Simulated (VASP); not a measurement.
# LuSb (Fm-3m) in VASP: notebook

Runs on LuSb. Level: r2SCAN. Tasks: single point.

Everything below comes from runs of VASP 6.6.1. Logs are shortened: lines on timing, memory, paths and dates and some standing lists are left out, and cuts for length are marked.

## (1) The cell of the first run

It takes space group Fm-3m (No. 225, cubic). The conventional cell has a = 5.976 Å, b = 5.976 Å, c = 5.976 Å, α = 90.00°, β = 90.00°, γ = 90.00°. Lu (site symmetry m-3m) has 6 Sb at 2.99 Å within 3.9 Å. Within 3.9 Å of Sb (site symmetry m-3m) lie 6 Lu at 2.99 Å.

## (2) Single point, r2SCAN

File POSCAR:

```
LuSb
1.0
    0.0000000000      2.9878069615      2.9878069615
    2.9878069615      0.0000000000      2.9878069615
    2.9878069615      2.9878069615      0.0000000000
Lu Sb
1 1
Direct
    0.0000000000      0.0000000000      0.0000000000
    0.5000000000      0.5000000000      0.5000000000
```

File INCAR.step1:

```
SYSTEM = LuSb
  PREC = Accurate
  ENCUT = 520
  ISMEAR = 0
  SIGMA = 0.02
  LREAL = .FALSE.
  LASPH = .TRUE.
  NELM = 80
  NBANDS = 22
  GGA = PE
  ALGO = Normal
  EDIFF = 1E-4
  LWAVE = .TRUE.
  LCHARG = .FALSE.
```

File INCAR.step2:

```
SYSTEM = LuSb
  PREC = Accurate
  ENCUT = 520
  EDIFF = 1E-6
  ISMEAR = 0
  SIGMA = 0.02
  LREAL = .FALSE.
  LASPH = .TRUE.
  NELM = 80
  ALGO = Normal
  ISIF = 2
  LWAVE = .FALSE.
  LCHARG = .FALSE.
  METAGGA = R2SCAN
  LMIXTAU = .TRUE.
  NBANDS = 22
  ISTART = 1
```

File KPOINTS:

```
regular mesh
0
G
  10 10 10
  0 0 0
```

Potentials or basis: VASP PAW PBE potentials, release 64 (Lu, Sb).

Run with:

```bash
$ cat potpaw_PBE.64/Lu/POTCAR potpaw_PBE.64/Sb/POTCAR > POTCAR
$ cp INCAR.step1 INCAR
$ mpirun -np 1 vasp_std > vasp.out
$ cp INCAR.step2 INCAR
$ mpirun -np 1 vasp_std > vasp.out
```

OUTCAR:

```text
SYSTEM = LuSb
   PREC = Accurate
   ENCUT = 520
   EDIFF = 1E-6
   ISMEAR = 0
   LREAL = .FALSE.
   LASPH = .TRUE.
   NELM = 80
   ISIF = 2
   METAGGA = R2SCAN
   ISTART = 1

 ion  position               nearest neighbor table
   1  0.000  0.000  0.000-   2 2.99   2 2.99   2 2.99   2 2.99   2 2.99   2 2.99
   2  0.500  0.500  0.500-   1 2.99   1 2.99   1 2.99   1 2.99   1 2.99   1 2.99

  LATTYP: Found a face centered cubic cell.
 ALAT       =     5.9756139230

  Lattice vectors:

 A1 = (   0.0000000000,   2.9878069615,   2.9878069615)
 A2 = (   2.9878069615,   0.0000000000,   2.9878069615)
 A3 = (   2.9878069615,   2.9878069615,   0.0000000000)

Analysis of symmetry for initial positions (statically):
=====================================================================
 Subroutine PRICEL returns:
 Original cell was already a primitive cell.

 Routine SETGRP: Setting up the symmetry group for a
 face centered cubic supercell.

 Subroutine GETGRP returns: Found 48 space group operations
 (whereof 48 operations were pure point group operations)
 out of a pool of 48 trial point group operations.

The static configuration has the point symmetry O_h .

Analysis of symmetry for dynamics (positions and initial velocities):
=====================================================================
 Subroutine PRICEL returns:
 Original cell was already a primitive cell.

 Routine SETGRP: Setting up the symmetry group for a
 face centered cubic supercell.

 Subroutine GETGRP returns: Found 48 space group operations
 (whereof 48 operations were pure point group operations)
 out of a pool of 48 trial point group operations.

The dynamic configuration has the point symmetry O_h .

 Subroutine INISYM returns: Found 48 space group operations
 (whereof 48 operations are pure point group operations),
 and found     1 'primitive' translations

----------------------------------------------------------------------------------------

                                     Primitive cell

  volume of cell :      53.3442

  direct lattice vectors                    reciprocal lattice vectors
     0.000000000  2.987806962  2.987806962    -0.167346822  0.167346822  0.167346822
     2.987806962  0.000000000  2.987806962     0.167346822 -0.167346822  0.167346822
     2.987806962  2.987806962  0.000000000     0.167346822  0.167346822 -0.167346822

  length of vectors
     4.225397127  4.225397127  4.225397127     0.289853198  0.289853198  0.289853198

  position of ions in fractional coordinates (direct lattice)
     0.000000000  0.000000000  0.000000000
     0.500000000  0.500000000  0.500000000

  ion indices of the primitive-cell ions
   primitive index   ion index
                 1           1
                 2           2

----------------------------------------------------------------------------------------

 KPOINTS: regular mesh

Automatic generation of k-mesh.
 Grid dimensions read from file:
 generate k-points for:   10   10   10

 Generating k-lattice:

  Cartesian coordinates                     Fractional coordinates (reciprocal lattice)
    -0.016734682  0.016734682  0.016734682     0.100000000  0.000000000  0.000000000
     0.016734682 -0.016734682  0.016734682     0.000000000  0.100000000  0.000000000
     0.016734682  0.016734682 -0.016734682     0.000000000  0.000000000  0.100000000

  Length of vectors
     0.028985320  0.028985320  0.028985320

  Shift w.r.t. Gamma in fractional coordinates (k-lattice)
     0.000000000  0.000000000  0.000000000

 Subroutine IBZKPT returns following result:
 ===========================================

 Found     47 irreducible k-points:

 Following reciprocal coordinates:
            Coordinates               Weight
  0.000000  0.000000  0.000000      1.000000
  0.100000  0.000000  0.000000      8.000000
  0.200000  0.000000  0.000000      8.000000
  0.300000  0.000000  0.000000      8.000000
  0.400000  0.000000  0.000000      8.000000
  0.500000  0.000000  0.000000      4.000000
[... 16 lines left out ...]
  0.300000  0.300000  0.000000      6.000000
  0.400000  0.300000  0.000000     24.000000
 [... further k-points ...]
   k-points           NKPTS =     47   k-points in BZ     NKDIM =     47   number of bands    NBANDS=     22
   number of dos      NEDOS =    301   number of ions     NIONS =      2
   total plane-waves  NPLWV =  32768
   dimension x,y,z NGX =    32 NGY =   32 NGZ =   32
   dimension x,y,z NGXF=    64 NGYF=   64 NGZF=   64
   ions per type =               1   1
   NGX,Y,Z   is equivalent  to a cutoff of  12.59, 12.59, 12.59 a.u.
   NGXF,Y,Z  is equivalent  to a cutoff of  25.18, 25.18, 25.18 a.u.
 SYSTEM =  LuSb
   PREC   = accura    normal or accurate (medium, high low for compatibility)
   ISTART =      1    job   : 0-new  1-cont  2-samecut
   ICHARG =      0    charge: 1-file 2-atom 10-const
   ISPIN  =      1    spin polarized calculation?
   LNONCOLLINEAR =      F non collinear calculations
   LSORBIT =      F    spin-orbit coupling
   LASPH  =      T    aspherical Exc in radial PAW
   ENCUT  =  520.0 eV  38.22 Ry    6.18 a.u.   7.86  7.86  7.86*2*pi/ulx,y,z
   NELM   =     80;   NELMIN=  2; NELMDL=  0     # of ELM steps
   EDIFF  = 0.1E-05   stopping-criterion for ELM
   LREAL  =      F    real-space projection
   EDIFFG = 0.1E-04   stopping-criterion for IOM
   NSW    =      0    number of steps for IOM
   IBRION =     -1    ionic relax: 0-MD 1-quasi-New 2-CG
   NFREE  =      0    steps in history (QN), initial steepest desc. (CG)
   ISIF   =      2    stress and relaxation
   ISYM   =      2    0-nonsym 1-usesym 2-fastsym
   POTIM  = 0.5000    time-step for ionic-motion
   TEBEG  =    0.0;   TEEND  =   0.0 temperature during run
   PSTRESS=    0.0 pullay stress
   NELECT =      30.0000    total number of electrons
   NUPDOWN=      -1.0000    fix difference up-down
   EMIN   =  10.00;   EMAX   =-10.00  energy-range for DOS
   EFERMI =   0.00;   METHOD = LEGACY
   ISMEAR =     0;   SIGMA  =   0.02  broadening in eV -4-tet -1-fermi 0-gaus
   EFERMI_NEDOS =   21; number of points for ismear=-14 and -15
   IALGO  =     38    algorithm
   IMIX   =      4    mixing-type and parameters
     AMIX     =   0.40;   BMIX     =  1.00
     AMIX_MAG =   1.60;   BMIX_MAG =  1.00
  volume/ion in A,a.u.               =      26.67       179.99
  Fermi-wavevector in a.u.,A,eV,Ry     =   1.351303  2.553592 24.844505  1.826020
  Thomas-Fermi vector in A             =   2.478736
   LORBIT       =      0    0 simple, 1 ext, 2 COOP (PROOUT), +10 PAW based schemes
   METAGGA = R2SCAN    functional components
   LHFCALC =     F    Hartree Fock is set to
   AEXX    =    0.0000 exact exchange contribution
   IVDW    =     0    specifies the selected vdW correction
   LEPSILON=     F    determine dielectric tensor
   LRPA    =     F    only Hartree local field effects (RPA)
 non-spin polarized calculation
 Gauss-broadening in eV      SIGMA  =   0.02
  energy-cutoff  :      520.00
  volume of cell :       53.34
 maximum number of plane-waves:      1459
   NGX = 15   NGY = 15   NGZ = 15

 number of electron      29.9999997 magnetization

 Free energy of the ion-electron system (eV)
  ---------------------------------------------------
  ext. energy  EPLUGINS =         0.00000000
  ---------------------------------------------------
  free energy    TOTEN  =       -66.15028896 eV

  energy without entropy =      -66.15017028  energy(sigma->0) =      -66.15022962

 E-fermi :   5.4249     XC(G=0): -11.1940

 val. band max:        5.4038989148   @ k =   0.1000   0.0000   0.0000
 cond. band min:       5.4440507771   @ k =   0.1000   0.1000   0.0000
 fundamental gap:      0.0401518623
 Fermi energy:         5.4248709832

 k-point     1 :       0.0000    0.0000    0.0000
  band No.  band energies     occupation
      1     -52.9298      2.00000
      2     -22.9325      2.00000
      3     -22.9324      2.00000
      4     -22.9324      2.00000
      5      -5.7903      2.00000
      6      -0.1758      2.00000
[... 14 lines left out ...]
     21      10.2498      0.00000
     22      12.7090      0.00000

 k-point     2 :       0.1000    0.0000    0.0000
  band No.  band energies     occupation
      1     -52.9296      2.00000
      2     -22.9400      2.00000
      3     -22.9327      2.00000
      4     -22.9327      2.00000
      5      -5.6595      2.00000
      6      -0.1771      2.00000
[... 14 lines left out ...]
     21      10.9919      0.00000
     22      13.0859      0.00000

 k-point     3 :       0.2000    0.0000    0.0000
  band No.  band energies     occupation
      1     -52.9292      2.00000
      2     -22.9599      2.00000
      3     -22.9334      2.00000
      4     -22.9333      2.00000
      5      -5.2837      2.00000
      6      -0.1801      2.00000
[... 14 lines left out ...]
     21      12.2965      0.00000
     22      13.7135      0.00000

 k-point     4 :       0.3000    0.0000    0.0000
  band No.  band energies     occupation
      1     -52.9287      2.00000
      2     -22.9843      2.00000
      3     -22.9342      2.00000
      4     -22.9341      2.00000
      5      -4.7214      2.00000
      6      -0.1812      2.00000
[... 14 lines left out ...]
     21      11.6474      0.00000
     22      14.3248      0.00000

 k-point     5 :       0.4000    0.0000    0.0000
  band No.  band energies     occupation
      1     -52.9282      2.00000
      2     -23.0039      2.00000
      3     -22.9349      2.00000
      4     -22.9348      2.00000
      5      -4.1201      2.00000
      6      -0.1687      2.00000
[... 417 lines left out ...]
 k-point    22 :      -0.2000    0.2000    0.0000
  band No.  band energies     occupation
      1     -52.9284      2.00000
      2     -22.9784      2.00000
      3     -22.9521      2.00000
      4     -22.9322      2.00000
      5      -4.5942      2.00000
      6      -0.1679      2.00000
[... 14 lines left out ...]
     21      12.6656      0.00000
     22      14.0266      0.00000

 k-point    23 :       0.3000    0.3000    0.0000
  band No.  band energies     occupation
      1     -52.9282      2.00000
      2     -22.9742      2.00000
      3     -22.9499      2.00000
      4     -22.9499      2.00000
      5      -4.6130      2.00000
      6      -0.1618      2.00000
[... 14 lines left out ...]
     21      11.5997      0.00000
     22      15.4106      0.00000

 k-point    24 :       0.4000    0.3000    0.0000
  band No.  band energies     occupation
      1     -52.9278      2.00000
      2     -22.9851      2.00000
      3     -22.9542      2.00000
      4     -22.9523      2.00000
      5      -4.3202      2.00000
      6      -0.1614      2.00000
[... 14 lines left out ...]
     21      11.2334      0.00000
     22      15.0443      0.00000

 [... further k-points ...]

------------------------ aborting loop because EDIFF is reached ----------------------------------------

  FORCE on cell =-STRESS in cart. coord.  units (eV):
  Direction    XX          YY          ZZ          XY          YZ          ZX
  --------------------------------------------------------------------------------------
  -------------------------------------------------------------------------------------
  Total        1.3190189      1.3190189      1.3190189     -0.0000000      0.0000000      0.0000000
  in kB       39.6163086     39.6163086     39.6163086     -0.0000000      0.0000000      0.0000000
  external PRESSURE =      39.6163086 kB  Pullay stress =       0.0000000 kB

 VOLUME and BASIS-vectors are now :
 -----------------------------------------------------------------------------
  energy-cutoff  :      520.00
  volume of cell :       53.34
      direct lattice vectors                 reciprocal lattice vectors
     0.000000000  2.987806962  2.987806962    -0.167346822  0.167346822  0.167346822
     2.987806962  0.000000000  2.987806962     0.167346822 -0.167346822  0.167346822
     2.987806962  2.987806962  0.000000000     0.167346822  0.167346822 -0.167346822

 POSITION                                       TOTAL-FORCE (eV/Angst)
 -----------------------------------------------------------------------------------
      0.00000      0.00000      0.00000         0.000000      0.000000      0.000000
      2.98781      2.98781      2.98781        -0.000000     -0.000000     -0.000000
 -----------------------------------------------------------------------------------
    total drift:                                0.000000     -0.000000     -0.000000

  FREE ENERGIE OF THE ION-ELECTRON SYSTEM (eV)
  ---------------------------------------------------
  free  energy   TOTEN  =       -66.1502889610 eV

  energy  without entropy=      -66.1501702797  energy(sigma->0) =      -66.15022962
```

It took 4.7 min on 1 thread of Intel Xeon 8259CL, shared host; peak memory 0.24 GiB.

Results:

```yaml
Free_energy: -66.1503 eV
Pressure: 4.0 GPa
Band_gap_on_the_k_mesh: zero (bands 15 and 16 overlap by 1.30 eV)
```

Levels at points of the mesh, in eV from the Fermi level:
| k point | band 12 | band 13 | band 14 | band 15 | band 16 | band 17 | band 18 | band 19 |
| --- | --- | --- | --- | --- | --- | --- | --- | --- |
| (0.00, 0.00, 0.00) | -5.54 | 0.75 | 0.75 | 0.75 | 1.28 | 1.28 | 1.28 | 1.98 |
| (0.50, 0.00, 0.00) | -5.52 | -5.37 | -2.21 | -2.21 | 3.57 | 3.57 | 3.57 | 3.78 |
| (0.50, 0.50, 0.00) | -5.55 | -3.78 | -1.16 | -1.16 | -0.55 | 2.20 | 3.02 | 4.45 |

Caveat: the cell stands under pressure; the PAW data sets were made with another functional, which shifts forces and pressure a little; spin-orbit coupling is left out, which moves the levels of the heavy elements.

## (3) Single point, r2SCAN

This run uses another cell than the first one, of 27.37 Å³/atom.

File POSCAR:

```
LuSb
1.0
    0.0000000000      3.0137891958      3.0137891958
    3.0137891958      0.0000000000      3.0137891958
    3.0137891958      3.0137891958      0.0000000000
Lu Sb
1 1
Direct
    0.0000000000      0.0000000000      0.0000000000
    0.5000000000      0.5000000000      0.5000000000
```

File INCAR.step1:

```
PREC     = Accurate       # precision mode
ENCUT    = 520            # plane-wave cutoff, eV
ISMEAR   = 0              # smearing method
SIGMA    = 0.02           # smearing width, eV
LREAL    = F              # projectors in reciprocal space
LASPH    = T              # aspherical terms in the spheres
NELM     = 60             # most SCF steps
NBANDS   = 22             # bands
GGA      = PE             # functional
ALGO     = Normal         # electronic algorithm
EDIFF    = 1E-4           # SCF threshold, eV
LWAVE    = T              # write WAVECAR
LCHARG   = F              # write CHGCAR
```

File INCAR.step2:

```
PREC     = Accurate       # precision mode
ENCUT    = 520            # plane-wave cutoff, eV
EDIFF    = 1E-6           # SCF threshold, eV
ISMEAR   = 0              # smearing method
SIGMA    = 0.02           # smearing width, eV
LREAL    = F              # projectors in reciprocal space
LASPH    = T              # aspherical terms in the spheres
NELM     = 60             # most SCF steps
ALGO     = Normal         # electronic algorithm
ISIF     = 2              # what is computed and relaxed
LWAVE    = F              # write WAVECAR
LCHARG   = T              # write CHGCAR
METAGGA  = R2SCAN         # meta-GGA
LMIXTAU  = T            
LELF     = T              # ELF
LVHAR    = T            
NBANDS   = 22             # bands
ISTART   = 1
```

File KPOINTS:

```
regular mesh
0
Gamma
  10 10 10
```

Potentials or basis: VASP PAW PBE potentials, release 64 (Lu, Sb).

Run with:

```bash
$ cat potpaw_PBE.64/Lu/POTCAR potpaw_PBE.64/Sb/POTCAR > POTCAR
$ cp INCAR.step1 INCAR
$ mpirun -np 1 vasp_std > vasp.out
$ cp INCAR.step2 INCAR
$ mpirun -np 1 vasp_std > vasp.out
```

Run time: 4.7 min. Hardware: 1 thread of Intel Xeon 8259CL, shared host; peak memory 0.23 GiB.

It converged, with:

```yaml
Free_energy: -66.1776 eV
Pressure: 2.0 GPa
Band_gap_on_the_k_mesh: zero (bands 15 and 16 overlap by 1.17 eV)
```

Levels at points of the mesh, in eV from the Fermi level:
```tsv
k point	band 13	band 14	band 15	band 16	band 17	band 18
(0.00, 0.00, 0.00)	0.69	0.69	0.69	1.30	1.30	1.30
(0.50, 0.00, 0.00)	-5.26	-2.15	-2.15	3.50	3.51	3.51
(0.50, 0.50, 0.00)	-3.72	-1.17	-1.17	-0.48	2.08	2.96
```

Caveat: the PAW data sets were made with another functional, which shifts forces and pressure a little; spin-orbit coupling is left out, which moves the levels of the heavy elements.
